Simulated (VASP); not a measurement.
# YbTl3 (Pm-3m) in VASP: a series of runs

YbTl3 is run at these levels: PBEsol; tasks: single point.

All numbers are computed with VASP 6.6.1; they aren't measurements. Logs are shortened: lines on timing, memory, paths and dates and some standing lists are left out, and cuts for length are marked.

## (1) The cell of the first run

Symmetry: Pm-3m, No. 221, cubic system. The conventional cell has a = 4.613 Å, b = 4.613 Å, c = 4.613 Å, α = 90.00°, β = 90.00°, γ = 90.00°. Tl (site symmetry 4/mmm) has 8 Tl at 3.26 Å and 4 Yb at 3.26 Å within 4.3 Å. Within 4.3 Å of Yb (site symmetry m-3m) lie 12 Tl at 3.26 Å.

## (2) Single point, PBEsol, collinear spin, zero start

Contents of INCAR:

```
  PREC = Accurate
  ENCUT = 520
  EDIFF = 1E-6
  ISMEAR = -1
  SIGMA = 0.05
  LREAL = F
  LASPH = T
  NELM = 150
  ALGO = Normal
  ISIF = 2
  LWAVE = F
  LCHARG = T
  ISPIN = 2
  MAGMOM = 0 0 0 0
  LORBIT = 11
  NUPDOWN = 0.0
  LMAXMIX = 6
  GGA = PS
  LELF = T
  LVHAR = T
  NBANDS = 44
```

Contents of KPOINTS:

```
regular mesh
0
Gamma
  6 6 6
```

Contents of POSCAR:

```
YbTl3
1.0
    4.6130000000      0.0000000000      0.0000000000
    0.0000000000      4.6130000000      0.0000000000
    0.0000000000      0.0000000000      4.6130000000
Tl Yb
3 1
Direct
    0.0000000000      0.5000000000      0.5000000000
    0.5000000000      0.0000000000      0.5000000000
    0.5000000000      0.5000000000      0.0000000000
    0.0000000000      0.0000000000      0.0000000000
```

Potentials or basis: VASP PAW PBE potentials, release 64 (Tl_d, Yb).

Started as:

```
cat potpaw_PBE.64/Tl_d/POTCAR potpaw_PBE.64/Yb/POTCAR > POTCAR
mpirun -np 1 vasp_std > vasp.out
```

OUTCAR:

```text
PREC = Accurate
   ENCUT = 520
   EDIFF = 1E-6
   ISMEAR = -1
   LREAL = F
   LASPH = T
   NELM = 150
   ISIF = 2
   ISPIN = 2
   LORBIT = 11
   NUPDOWN = 0.0
   GGA = PS

 ion  position               nearest neighbor table
   1  0.000  0.500  0.500-   2 3.26   3 3.26   4 3.26   3 3.26   4 3.26   2 3.26   4 3.26   4 3.26
                             2 3.26   3 3.26   3 3.26   2 3.26
   2  0.500  0.000  0.500-   1 3.26   3 3.26   4 3.26   3 3.26   4 3.26   1 3.26   3 3.26   3 3.26
                             1 3.26   4 3.26   4 3.26   1 3.26
   3  0.500  0.500  0.000-   1 3.26   2 3.26   4 3.26   1 3.26   2 3.26   2 3.26   4 3.26   2 3.26
                             1 3.26   4 3.26   1 3.26   4 3.26
   4  0.000  0.000  0.000-   1 3.26   2 3.26   3 3.26   1 3.26   2 3.26   1 3.26   3 3.26   1 3.26
                             2 3.26   3 3.26   2 3.26   3 3.26

  LATTYP: Found a simple cubic cell.
 ALAT       =     4.6130000000

  Lattice vectors:

 A1 = (   4.6130000000,   0.0000000000,   0.0000000000)
 A2 = (   0.0000000000,   4.6130000000,   0.0000000000)
 A3 = (   0.0000000000,   0.0000000000,   4.6130000000)

Analysis of symmetry for initial positions (statically):
=====================================================================
 Subroutine PRICEL returns:
 Original cell was already a primitive cell.

 Routine SETGRP: Setting up the symmetry group for a
 simple cubic supercell.

 Subroutine GETGRP returns: Found 48 space group operations
 (whereof 48 operations were pure point group operations)
 out of a pool of 48 trial point group operations.

The static configuration has the point symmetry O_h .

Analysis of symmetry for dynamics (positions and initial velocities):
=====================================================================
 Subroutine PRICEL returns:
 Original cell was already a primitive cell.

 Routine SETGRP: Setting up the symmetry group for a
 simple cubic supercell.

 Subroutine GETGRP returns: Found 48 space group operations
 (whereof 48 operations were pure point group operations)
 out of a pool of 48 trial point group operations.

The dynamic configuration has the point symmetry O_h .

Analysis of structural, dynamic, and magnetic symmetry:
=====================================================================
 Subroutine PRICEL returns:
 Original cell was already a primitive cell.

 Routine SETGRP: Setting up the symmetry group for a
 simple cubic supercell.

 Subroutine GETGRP returns: Found 48 space group operations
 (whereof 48 operations were pure point group operations)
 out of a pool of 48 trial point group operations.

The overall configuration has the point symmetry O_h .

 Subroutine INISYM returns: Found 48 space group operations
 (whereof 48 operations are pure point group operations),
 and found     1 'primitive' translations

----------------------------------------------------------------------------------------

                                     Primitive cell

  volume of cell :      98.1636

  direct lattice vectors                    reciprocal lattice vectors
     4.613000000  0.000000000  0.000000000     0.216778669  0.000000000  0.000000000
     0.000000000  4.613000000  0.000000000     0.000000000  0.216778669  0.000000000
     0.000000000  0.000000000  4.613000000     0.000000000  0.000000000  0.216778669

  length of vectors
     4.613000000  4.613000000  4.613000000     0.216778669  0.216778669  0.216778669

  position of ions in fractional coordinates (direct lattice)
     0.000000000  0.500000000  0.500000000
     0.500000000  0.000000000  0.500000000
     0.500000000  0.500000000  0.000000000
     0.000000000  0.000000000  0.000000000

  ion indices of the primitive-cell ions
   primitive index   ion index
                 1           1
                 2           2
                 3           3
                 4           4

----------------------------------------------------------------------------------------

 KPOINTS: regular mesh

Automatic generation of k-mesh.
 Grid dimensions read from file:
[... 23 lines left out ...]
  0.166667  0.000000  0.000000      6.000000
  0.333333  0.000000  0.000000      6.000000
  0.500000  0.000000  0.000000      3.000000
  0.166667  0.166667  0.000000     12.000000
  0.333333  0.166667  0.000000     24.000000
[... 12 lines left out ...]
  0.500000  0.500000  0.333333      6.000000
  0.500000  0.500000  0.500000      1.000000
   k-points           NKPTS =     20   k-points in BZ     NKDIM =     20   number of bands    NBANDS=     44
   number of dos      NEDOS =    301   number of ions     NIONS =      4
   total plane-waves  NPLWV =  46656
   dimension x,y,z NGX =    36 NGY =   36 NGZ =   36
   dimension x,y,z NGXF=    72 NGYF=   72 NGZF=   72
   ions per type =               3   1
   NGX,Y,Z   is equivalent  to a cutoff of  12.97, 12.97, 12.97 a.u.
   NGXF,Y,Z  is equivalent  to a cutoff of  25.95, 25.95, 25.95 a.u.
 SYSTEM =  unknown system
   PREC   = accura    normal or accurate (medium, high low for compatibility)
   ISTART =      0    job   : 0-new  1-cont  2-samecut
   ICHARG =      2    charge: 1-file 2-atom 10-const
   ISPIN  =      2    spin polarized calculation?
   LNONCOLLINEAR =      F non collinear calculations
   LSORBIT =      F    spin-orbit coupling
   LASPH  =      T    aspherical Exc in radial PAW
   ENCUT  =  520.0 eV  38.22 Ry    6.18 a.u.   8.58  8.58  8.58*2*pi/ulx,y,z
   NELM   =    150;   NELMIN=  2; NELMDL= -5     # of ELM steps
   EDIFF  = 0.1E-05   stopping-criterion for ELM
   LREAL  =      F    real-space projection
   EDIFFG = 0.1E-04   stopping-criterion for IOM
   NSW    =      0    number of steps for IOM
   IBRION =     -1    ionic relax: 0-MD 1-quasi-New 2-CG
   NFREE  =      0    steps in history (QN), initial steepest desc. (CG)
   ISIF   =      2    stress and relaxation
   ISYM   =      2    0-nonsym 1-usesym 2-fastsym
   POTIM  = 0.5000    time-step for ionic-motion
   TEBEG  =    0.0;   TEEND  =   0.0 temperature during run
   PSTRESS=    0.0 pullay stress
   NELECT =      63.0000    total number of electrons
   NUPDOWN=       0.0000    fix difference up-down
   EMIN   =  10.00;   EMAX   =-10.00  energy-range for DOS
   EFERMI =   0.00;   METHOD = LEGACY
   ISMEAR =    -1;   SIGMA  =   0.05  broadening in eV -4-tet -1-fermi 0-gaus
   EFERMI_NEDOS =   21; number of points for ismear=-14 and -15
   IALGO  =     38    algorithm
   IMIX   =      4    mixing-type and parameters
     AMIX     =   0.40;   BMIX     =  1.00
     AMIX_MAG =   1.60;   BMIX_MAG =  1.00
  volume/ion in A,a.u.               =      24.54       165.61
  Fermi-wavevector in a.u.,A,eV,Ry     =   1.412120  2.668520 27.131139  1.994082
  Thomas-Fermi vector in A             =   2.533901
   LORBIT       =     11    0 simple, 1 ext, 2 COOP (PROOUT), +10 PAW based schemes
   GGA     = PS    functional components
   LHFCALC =     F    Hartree Fock is set to
   AEXX    =    0.0000 exact exchange contribution
   IVDW    =     0    specifies the selected vdW correction
   LEPSILON=     F    determine dielectric tensor
   LRPA    =     F    only Hartree local field effects (RPA)
 spin polarized calculation
  energy-cutoff  :      520.00
  volume of cell :       98.16
 maximum number of plane-waves:      2680
 NGX is ok and might be reduce to    36
   NGX = 17   NGY = 17   NGZ = 17

 number of electron      62.9999994 magnetization      -0.0000000

 number of electron      62.9999993 magnetization       0.0000000

 Free energy of the ion-electron system (eV)
  ---------------------------------------------------
  ext. energy  EPLUGINS =         0.00000000
  ---------------------------------------------------
  free energy    TOTEN  =       -12.88707277 eV

  energy without entropy =      -12.85737533  energy(sigma->0) =      -12.87222405

 E-fermi :   6.6525     XC(G=0): -11.2289

 val. band max:        6.6189566644   @ k =   0.5000   0.0000   0.0000
 cond. band min:       6.7079447418   @ k =   0.3333   0.3333   0.1667
 fundamental gap:      0.0889880774
 Fermi energy:         6.6524659242

 spin component 1

 k-point     1 :       0.0000    0.0000    0.0000
  band No.  band energies     occupation
      1     -44.8787      1.00000
      2     -17.2223      1.00000
      3     -17.2223      1.00000
      4     -17.2223      1.00000
      5      -5.3857      1.00000
      6      -5.3314      1.00000
[... 909 lines left out ...]
     42      16.1004      0.00000
     43      16.1004      0.00000
 Fermi energy:         6.6524645232

 spin component 2

 k-point     1 :       0.0000    0.0000    0.0000
  band No.  band energies     occupation
      1     -44.8787      1.00000
      2     -17.2223      1.00000
      3     -17.2223      1.00000
      4     -17.2223      1.00000
      5      -5.3857      1.00000
      6      -5.3314      1.00000
[... 909 lines left out ...]
     42      16.1004      0.00000
     43      16.1004      0.00000
 [bands above 43 left out]

------------------------ aborting loop because EDIFF is reached ----------------------------------------

  FORCE on cell =-STRESS in cart. coord.  units (eV):
  Direction    XX          YY          ZZ          XY          YZ          ZX
  --------------------------------------------------------------------------------------
  -------------------------------------------------------------------------------------
  Total        2.1398087      2.1398087      2.1398087      0.0000000      0.0000000      0.0000000
  in kB       34.9248997     34.9248997     34.9248997      0.0000000      0.0000000      0.0000000
  external PRESSURE =      34.9248997 kB  Pullay stress =       0.0000000 kB

 VOLUME and BASIS-vectors are now :
 -----------------------------------------------------------------------------
  energy-cutoff  :      520.00
  volume of cell :       98.16
      direct lattice vectors                 reciprocal lattice vectors
     4.613000000  0.000000000  0.000000000     0.216778669  0.000000000  0.000000000
     0.000000000  4.613000000  0.000000000     0.000000000  0.216778669  0.000000000
     0.000000000  0.000000000  4.613000000     0.000000000  0.000000000  0.216778669

 POSITION                                       TOTAL-FORCE (eV/Angst)
 -----------------------------------------------------------------------------------
      0.00000      2.30650      2.30650         0.000000      0.000000      0.000000
      2.30650      0.00000      2.30650         0.000000      0.000000      0.000000
      2.30650      2.30650      0.00000         0.000000      0.000000      0.000000
      0.00000      0.00000      0.00000         0.000000      0.000000      0.000000
 -----------------------------------------------------------------------------------
    total drift:                                0.000000      0.000000      0.000000

  FREE ENERGIE OF THE ION-ELECTRON SYSTEM (eV)
  ---------------------------------------------------
  free  energy   TOTEN  =       -12.8870727723 eV

  energy  without entropy=      -12.8573753332  energy(sigma->0) =      -12.87222405

 total charge

# of ion       s       p       d       f       tot
--------------------------------------------------
    1        1.107   0.583   9.627   0.000  11.317
    2        1.107   0.583   9.627   0.000  11.317
    3        1.107   0.583   9.627   0.000  11.317
    4        2.137   6.014   0.413  13.571  22.135
--------------------------------------------------
tot          5.457   7.763  29.295  13.571  56.086

 magnetization (x)

# of ion       s       p       d       f       tot
--------------------------------------------------
    1       -0.000   0.000  -0.000   0.000   0.000
    2       -0.000   0.000  -0.000   0.000   0.000
    3       -0.000   0.000  -0.000   0.000   0.000
    4        0.000   0.000  -0.000  -0.000  -0.000
--------------------------------------------------
tot          0.000   0.000  -0.000  -0.000   0.000
```

Wall time 5.8 min (1 thread of Oxide Virtual Turin-like, shared host); peak memory 0.3 GiB.

What came out:

* Free energy: -12.8871 eV
* Pressure: 3.5 GPa
* Net moment: 0.00 μB per cell
* Valence electrons inside the program's atomic spheres: Tl 11.32; Yb 22.14

Caveat: the PAW data sets were made with another functional, which shifts forces and pressure a little; spin-orbit coupling is left out, which moves the levels of the heavy elements; the total moment is fixed, so each spin has its own Fermi level; without U or exact exchange the f levels are misplaced, which can shift volumes.

[end of part 1 of 2]
